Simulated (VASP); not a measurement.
# ZrTi2H4 (Fd-3m) in VASP: single point with r2SCAN

Aim: the single point of ZrTi2H4 with r2SCAN.

All numbers are computed with VASP 6.6.1; they aren't measurements. Logs are shortened: lines on timing, memory, paths and dates and some standing lists are left out, and cuts for length are marked.

**1. Starting point**

The structure is cubic, space group Fd-3m (No. 227). The conventional cell has a = 8.126 Å, b = 8.126 Å, c = 8.126 Å, α = 90.00°, β = 90.00°, γ = 90.00°. Zr (site symmetry -43m) is surrounded by 4 H at 2.04 Å. Ti (site symmetry -3m) has 6 H at 1.89 Å as nearest neighbours. Around H (site symmetry 3m) lie 3 Ti at 1.89 Å and 1 Zr at 2.04 Å.

The cell comes from a database or a generator and needn't be the stable form of this composition.

**2. Single point, r2SCAN**

File POSCAR:

```
ZrTi2H4
1.0
    0.0000000000      4.0630848967      4.0630848967
    4.0630848967      0.0000000000      4.0630848967
    4.0630848967      4.0630848967      0.0000000000
Zr Ti H
2 4 8
Direct
    0.7500000000      0.7500000000      0.7500000000
    0.5000000000      0.5000000000      0.5000000000
    0.1250000000      0.1250000000      0.6250000000
    0.1250000000      0.6250000000      0.1250000000
    0.6250000000      0.1250000000      0.1250000000
    0.1250000000      0.1250000000      0.1250000000
    0.3553959512      0.3553959512      0.9338121463
    0.3553959512      0.9338121463      0.3553959512
    0.9338121463      0.3553959512      0.3553959512
    0.3553959512      0.3553959512      0.3553959512
    0.8946040488      0.8946040488      0.3161878537
    0.8946040488      0.3161878537      0.8946040488
    0.3161878537      0.8946040488      0.8946040488
    0.8946040488      0.8946040488      0.8946040488
```

File INCAR.step1:

```
ALGO = Normal
EDIFF = 1E-4
ENCUT = 520
GGA = PE
ISMEAR = 0
LASPH = True
LCHARG = False
LREAL = False
LWAVE = True
NBANDS = 53
NELM = 100
PREC = Accurate
SIGMA = 0.01
```

File INCAR.step2:

```
ALGO = Normal
EDIFF = 1E-7
ENCUT = 520
ISIF = 2
ISMEAR = 0
ISTART = 1
LASPH = True
LCHARG = False
LMIXTAU = True
LREAL = False
LWAVE = False
METAGGA = R2SCAN
NBANDS = 53
NELM = 100
PREC = Accurate
SIGMA = 0.01
```

File KPOINTS:

```
k-points
0
Gamma
  8 8 8
```

Potentials or basis: VASP PAW PBE potentials, release 64 (Zr_sv, Ti_sv, H).

On the command line:

```sh
$ cat potpaw_PBE.64/Zr_sv/POTCAR potpaw_PBE.64/Ti_sv/POTCAR potpaw_PBE.64/H/POTCAR > POTCAR
$ cp INCAR.step1 INCAR
$ mpirun -np 1 vasp_std > vasp.out
$ cp INCAR.step2 INCAR
$ mpirun -np 1 vasp_std > vasp.out
```

OUTCAR:

```text
EDIFF = 1E-7
   ENCUT = 520
   ISIF = 2
   ISMEAR = 0
   ISTART = 1
   LASPH = True
   LREAL = False
   METAGGA = R2SCAN
   NELM = 100
   PREC = Accurate

 ion  position               nearest neighbor table
   1  0.750  0.750  0.750-  11 2.04  12 2.04  13 2.04  14 2.04   4 3.37   5 3.37   3 3.37   6 3.37
                             5 3.37   4 3.37   3 3.37   5 3.37   6 3.37   3 3.37   4 3.37   6 3.37
   2  0.500  0.500  0.500-   7 2.04   8 2.04   9 2.04  10 2.04   4 3.37   5 3.37   3 3.37   6 3.37
                             3 3.37   4 3.37   6 3.37   3 3.37   5 3.37   6 3.37   4 3.37   5 3.37
   3  0.125  0.125  0.625-  10 1.89  14 1.89   8 1.89  12 1.89  13 1.89   9 1.89   6 2.87   4 2.87
                             5 2.87   6 2.87   4 2.87   5 2.87   1 3.37   2 3.37   2 3.37   1 3.37
   4  0.125  0.625  0.125-  10 1.89  14 1.89   7 1.89  11 1.89  13 1.89   9 1.89   6 2.87   3 2.87
                             3 2.87   5 2.87   6 2.87   5 2.87   1 3.37   2 3.37   2 3.37   1 3.37
   5  0.625  0.125  0.125-  10 1.89  14 1.89   7 1.89  11 1.89  12 1.89   8 1.89   6 2.87   3 2.87
                             4 2.87   3 2.87   4 2.87   6 2.87   1 3.37   2 3.37   1 3.37   2 3.37
   6  0.125  0.125  0.125-   7 1.89   8 1.89   9 1.89  11 1.89  12 1.89  13 1.89   3 2.87   4 2.87
                             5 2.87   3 2.87   4 2.87   5 2.87   2 3.37   1 3.37   2 3.37   1 3.37
   7  0.355  0.355  0.934-   6 1.89   5 1.89   4 1.89   2 2.04
   8  0.355  0.934  0.355-   6 1.89   5 1.89   3 1.89   2 2.04
   9  0.934  0.355  0.355-   6 1.89   4 1.89   3 1.89   2 2.04
  10  0.355  0.355  0.355-   3 1.89   4 1.89   5 1.89   2 2.04
  11  0.895  0.895  0.316-   6 1.89   5 1.89   4 1.89   1 2.04
  12  0.895  0.316  0.895-   6 1.89   5 1.89   3 1.89   1 2.04
  13  0.316  0.895  0.895-   6 1.89   4 1.89   3 1.89   1 2.04
  14  0.895  0.895  0.895-   3 1.89   4 1.89   5 1.89   1 2.04

  LATTYP: Found a face centered cubic cell.
 ALAT       =     8.1261697934

  Lattice vectors:

 A1 = (   0.0000000000,   4.0630848967,   4.0630848967)
 A2 = (   4.0630848967,   0.0000000000,   4.0630848967)
 A3 = (   4.0630848967,   4.0630848967,   0.0000000000)

Analysis of symmetry for initial positions (statically):
=====================================================================
 Subroutine PRICEL returns:
 Original cell was already a primitive cell.

 Routine SETGRP: Setting up the symmetry group for a
 face centered cubic supercell.

 Subroutine GETGRP returns: Found 48 space group operations
 (whereof 24 operations were pure point group operations)
 out of a pool of 48 trial point group operations.

The static configuration has the point symmetry T_d .
 The point group associated with its full space group is O_h .

Analysis of symmetry for dynamics (positions and initial velocities):
=====================================================================
 Subroutine PRICEL returns:
 Original cell was already a primitive cell.

 Routine SETGRP: Setting up the symmetry group for a
 face centered cubic supercell.

 Subroutine GETGRP returns: Found 48 space group operations
 (whereof 24 operations were pure point group operations)
 out of a pool of 48 trial point group operations.

The dynamic configuration has the point symmetry T_d .
 The point group associated with its full space group is O_h .

 Subroutine INISYM returns: Found 48 space group operations
 (whereof 24 operations are pure point group operations),
 and found     1 'primitive' translations

----------------------------------------------------------------------------------------

                                     Primitive cell

  volume of cell :     134.1522

  direct lattice vectors                    reciprocal lattice vectors
     0.000000000  4.063084897  4.063084897    -0.123059206  0.123059206  0.123059206
     4.063084897  0.000000000  4.063084897     0.123059206 -0.123059206  0.123059206
     4.063084897  4.063084897  0.000000000     0.123059206  0.123059206 -0.123059206

  length of vectors
     5.746069766  5.746069766  5.746069766     0.213144797  0.213144797  0.213144797

  position of ions in fractional coordinates (direct lattice)
     0.750000000  0.750000000  0.750000000
     0.500000000  0.500000000  0.500000000
     0.125000000  0.125000000  0.625000000
     0.125000000  0.625000000  0.125000000
     0.625000000  0.125000000  0.125000000
     0.125000000  0.125000000  0.125000000
     0.355395951  0.355395951  0.933812146
     0.355395951  0.933812146  0.355395951
     0.933812146  0.355395951  0.355395951
     0.355395951  0.355395951  0.355395951
     0.894604049  0.894604049  0.316187854
     0.894604049  0.316187854  0.894604049
     0.316187854  0.894604049  0.894604049
     0.894604049  0.894604049  0.894604049

  ion indices of the primitive-cell ions
   primitive index   ion index
                 1           1
                 2           2
                 3           3
                 4           4
                 5           5
                 6           6
                 7           7
                 8           8
                 9           9
                10          10
                11          11
                12          12
                13          13
                14          14

----------------------------------------------------------------------------------------

 KPOINTS: k-points

Automatic generation of k-mesh.
 Grid dimensions read from file:
 generate k-points for:    8    8    8

 Generating k-lattice:

  Cartesian coordinates                     Fractional coordinates (reciprocal lattice)
    -0.015382401  0.015382401  0.015382401     0.125000000  0.000000000  0.000000000
     0.015382401 -0.015382401  0.015382401     0.000000000  0.125000000  0.000000000
     0.015382401  0.015382401 -0.015382401     0.000000000  0.000000000  0.125000000

  Length of vectors
     0.026643100  0.026643100  0.026643100

  Shift w.r.t. Gamma in fractional coordinates (k-lattice)
     0.000000000  0.000000000  0.000000000

 Subroutine IBZKPT returns following result:
 ===========================================

 Found     29 irreducible k-points:

 Following reciprocal coordinates:
            Coordinates               Weight
  0.000000  0.000000  0.000000      1.000000
  0.125000  0.000000  0.000000      8.000000
  0.250000  0.000000  0.000000      8.000000
  0.375000  0.000000  0.000000      8.000000
  0.500000  0.000000  0.000000      4.000000
  0.125000  0.125000  0.000000      6.000000
[... 16 lines left out ...]
  0.500000  0.250000  0.125000     48.000000
 -0.375000  0.250000  0.125000     24.000000
 [... further k-points ...]
   k-points           NKPTS =     29   k-points in BZ     NKDIM =     29   number of bands    NBANDS=     53
   number of dos      NEDOS =    301   number of ions     NIONS =     14
   total plane-waves  NPLWV = 110592
   dimension x,y,z NGX =    48 NGY =   48 NGZ =   48
   dimension x,y,z NGXF=    96 NGYF=   96 NGZF=   96
   ions per type =               2   4   8
   NGX,Y,Z   is equivalent  to a cutoff of  13.89, 13.89, 13.89 a.u.
   NGXF,Y,Z  is equivalent  to a cutoff of  27.77, 27.77, 27.77 a.u.
 SYSTEM =  unknown system
   PREC   = accura    normal or accurate (medium, high low for compatibility)
   ISTART =      1    job   : 0-new  1-cont  2-samecut
   ICHARG =      0    charge: 1-file 2-atom 10-const
   ISPIN  =      1    spin polarized calculation?
   LNONCOLLINEAR =      F non collinear calculations
   LSORBIT =      F    spin-orbit coupling
   LASPH  =      T    aspherical Exc in radial PAW
   ENCUT  =  520.0 eV  38.22 Ry    6.18 a.u.  10.68 10.68 10.68*2*pi/ulx,y,z
   NELM   =    100;   NELMIN=  2; NELMDL=  0     # of ELM steps
   EDIFF  = 0.1E-06   stopping-criterion for ELM
   LREAL  =      F    real-space projection
   EDIFFG = 0.1E-05   stopping-criterion for IOM
   NSW    =      0    number of steps for IOM
   IBRION =     -1    ionic relax: 0-MD 1-quasi-New 2-CG
   NFREE  =      0    steps in history (QN), initial steepest desc. (CG)
   ISIF   =      2    stress and relaxation
   ISYM   =      2    0-nonsym 1-usesym 2-fastsym
   POTIM  = 0.5000    time-step for ionic-motion
   TEBEG  =    0.0;   TEEND  =   0.0 temperature during run
   PSTRESS=    0.0 pullay stress
   NELECT =      80.0000    total number of electrons
   NUPDOWN=      -1.0000    fix difference up-down
   EMIN   =  10.00;   EMAX   =-10.00  energy-range for DOS
   EFERMI =   0.00;   METHOD = LEGACY
   ISMEAR =     0;   SIGMA  =   0.01  broadening in eV -4-tet -1-fermi 0-gaus
   EFERMI_NEDOS =   21; number of points for ismear=-14 and -15
   IALGO  =     38    algorithm
   IMIX   =      4    mixing-type and parameters
     AMIX     =   0.40;   BMIX     =  1.00
     AMIX_MAG =   1.60;   BMIX_MAG =  1.00
  volume/ion in A,a.u.               =       9.58        64.66
  Fermi-wavevector in a.u.,A,eV,Ry     =   1.377967  2.603981 25.834661  1.898794
  Thomas-Fermi vector in A             =   2.503072
   LORBIT       =      0    0 simple, 1 ext, 2 COOP (PROOUT), +10 PAW based schemes
   METAGGA = R2SCAN    functional components
   LHFCALC =     F    Hartree Fock is set to
   AEXX    =    0.0000 exact exchange contribution
   IVDW    =     0    specifies the selected vdW correction
   LEPSILON=     F    determine dielectric tensor
   LRPA    =     F    only Hartree local field effects (RPA)
 non-spin polarized calculation
 Gauss-broadening in eV      SIGMA  =   0.01
  energy-cutoff  :      520.00
  volume of cell :      134.15
 maximum number of plane-waves:      3695
 NGX is ok and might be reduce to    48
   NGX = 21   NGY = 21   NGZ = 21

 number of electron      80.0000007 magnetization

 Free energy of the ion-electron system (eV)
  ---------------------------------------------------
  ext. energy  EPLUGINS =         0.00000000
  ---------------------------------------------------
  free energy    TOTEN  =      -132.39489654 eV

  energy without entropy =     -132.39489654  energy(sigma->0) =     -132.39489654

 E-fermi :   7.5735     XC(G=0): -12.2011

 val. band max:        7.5302138145   @ k =  -0.2500   0.3750   0.1250
 cond. band min:       7.6468394044   @ k =   0.5000   0.0000   0.0000
 fundamental gap:      0.1166255899
 Fermi energy:         7.5734747370

 k-point     1 :       0.0000    0.0000    0.0000
  band No.  band energies     occupation
      1     -51.2211      2.00000
      2     -51.1145      2.00000
      3     -51.1145      2.00000
      4     -51.1145      2.00000
      5     -42.8014      2.00000
      6     -42.7705      2.00000
[... 44 lines left out ...]
     51      10.8213      0.00000
     52      11.6020      0.00000

 k-point     2 :       0.1250    0.0000    0.0000
  band No.  band energies     occupation
      1     -51.2181      2.00000
      2     -51.1175      2.00000
      3     -51.1145      2.00000
      4     -51.1145      2.00000
      5     -42.8005      2.00000
      6     -42.7714      2.00000
[... 44 lines left out ...]
     51      10.7832      0.00000
     52      11.4466      0.00000
[... 1153 lines left out ...]
     51      10.6465      0.00000
     52      10.8145      0.00000

 k-point    24 :      -0.3750    0.2500    0.1250
  band No.  band energies     occupation
      1     -51.1869      2.00000
      2     -51.1492      2.00000
      3     -51.1146      2.00000
      4     -51.1145      2.00000
      5     -42.7916      2.00000
      6     -42.7805      2.00000
[... 44 lines left out ...]
     51      10.3324      0.00000
     52      10.7513      0.00000

 [... further k-points ...]

 [bands above 52 left out]

------------------------ aborting loop because EDIFF is reached ----------------------------------------

  FORCE on cell =-STRESS in cart. coord.  units (eV):
  Direction    XX          YY          ZZ          XY          YZ          ZX
  --------------------------------------------------------------------------------------
  -------------------------------------------------------------------------------------
  Total        0.2198826      0.2198826      0.2198826      0.0000000      0.0000000      0.0000000
  in kB        2.6260550      2.6260550      2.6260550      0.0000000      0.0000000      0.0000000
  external PRESSURE =       2.6260550 kB  Pullay stress =       0.0000000 kB

 VOLUME and BASIS-vectors are now :
 -----------------------------------------------------------------------------
  energy-cutoff  :      520.00
  volume of cell :      134.15
      direct lattice vectors                 reciprocal lattice vectors
     0.000000000  4.063084897  4.063084897    -0.123059206  0.123059206  0.123059206
     4.063084897  0.000000000  4.063084897     0.123059206 -0.123059206  0.123059206
     4.063084897  4.063084897  0.000000000     0.123059206  0.123059206 -0.123059206

 POSITION                                       TOTAL-FORCE (eV/Angst)
 -----------------------------------------------------------------------------------
      6.09463      6.09463      6.09463        -0.000000     -0.000000     -0.000000
      4.06308      4.06308      4.06308        -0.000000     -0.000000     -0.000000
      3.04731      3.04731      1.01577        -0.000000     -0.000000     -0.000000
      3.04731      1.01577      3.04731        -0.000000     -0.000000     -0.000000
      1.01577      3.04731      3.04731        -0.000000     -0.000000     -0.000000
      1.01577      1.01577      1.01577        -0.000000     -0.000000     -0.000000
      5.23816      5.23816      2.88801        -0.009568     -0.009568      0.009568
      5.23816      2.88801      5.23816        -0.009568      0.009568     -0.009568
      2.88801      5.23816      5.23816         0.009568     -0.009568     -0.009568
      2.88801      2.88801      2.88801         0.009568      0.009568      0.009568
      4.91955      4.91955      7.26970         0.009568      0.009568     -0.009568
      4.91955      7.26970      4.91955         0.009568     -0.009568      0.009568
      7.26970      4.91955      4.91955        -0.009568      0.009568      0.009568
      7.26970      7.26970      7.26970        -0.009568     -0.009568     -0.009568
 -----------------------------------------------------------------------------------
    total drift:                                0.000000      0.000000      0.000000

  FREE ENERGIE OF THE ION-ELECTRON SYSTEM (eV)
  ---------------------------------------------------
  free  energy   TOTEN  =      -132.3948965403 eV

  energy  without entropy=     -132.3948965403  energy(sigma->0) =     -132.39489654
```

Run time: 18 min. Hardware: 1 thread of AMD EPYC 9R14 (Zen 4), shared host; peak memory 0.43 GiB.

Results:

```
Free energy            : -132.3949 eV
Pressure               : 0.3 GPa
Largest force          : 0.017 eV/Å
Band gap on the k mesh : 0.12 eV, indirect (least direct gap 0.21 eV)
```

Forces in eV/Å, atoms in the order of the input:
```
Zr   0.000  0.000  0.000
Zr   0.000  0.000  0.000
Ti   0.000  0.000  0.000
Ti   0.000  0.000  0.000
Ti   0.000  0.000  0.000
Ti   0.000  0.000  0.000
H   -0.010 -0.010  0.010
H   -0.010  0.010 -0.010
H    0.010 -0.010 -0.010
H    0.010  0.010  0.010
H    0.010  0.010 -0.010
H    0.010 -0.010  0.010
H   -0.010  0.010  0.010
H   -0.010 -0.010 -0.010
```

Caveat: the PAW data sets were made with another functional, which shifts forces and pressure a little. r2SCAN opens gaps a little over a GGA but as a rule still falls short of measured ones.
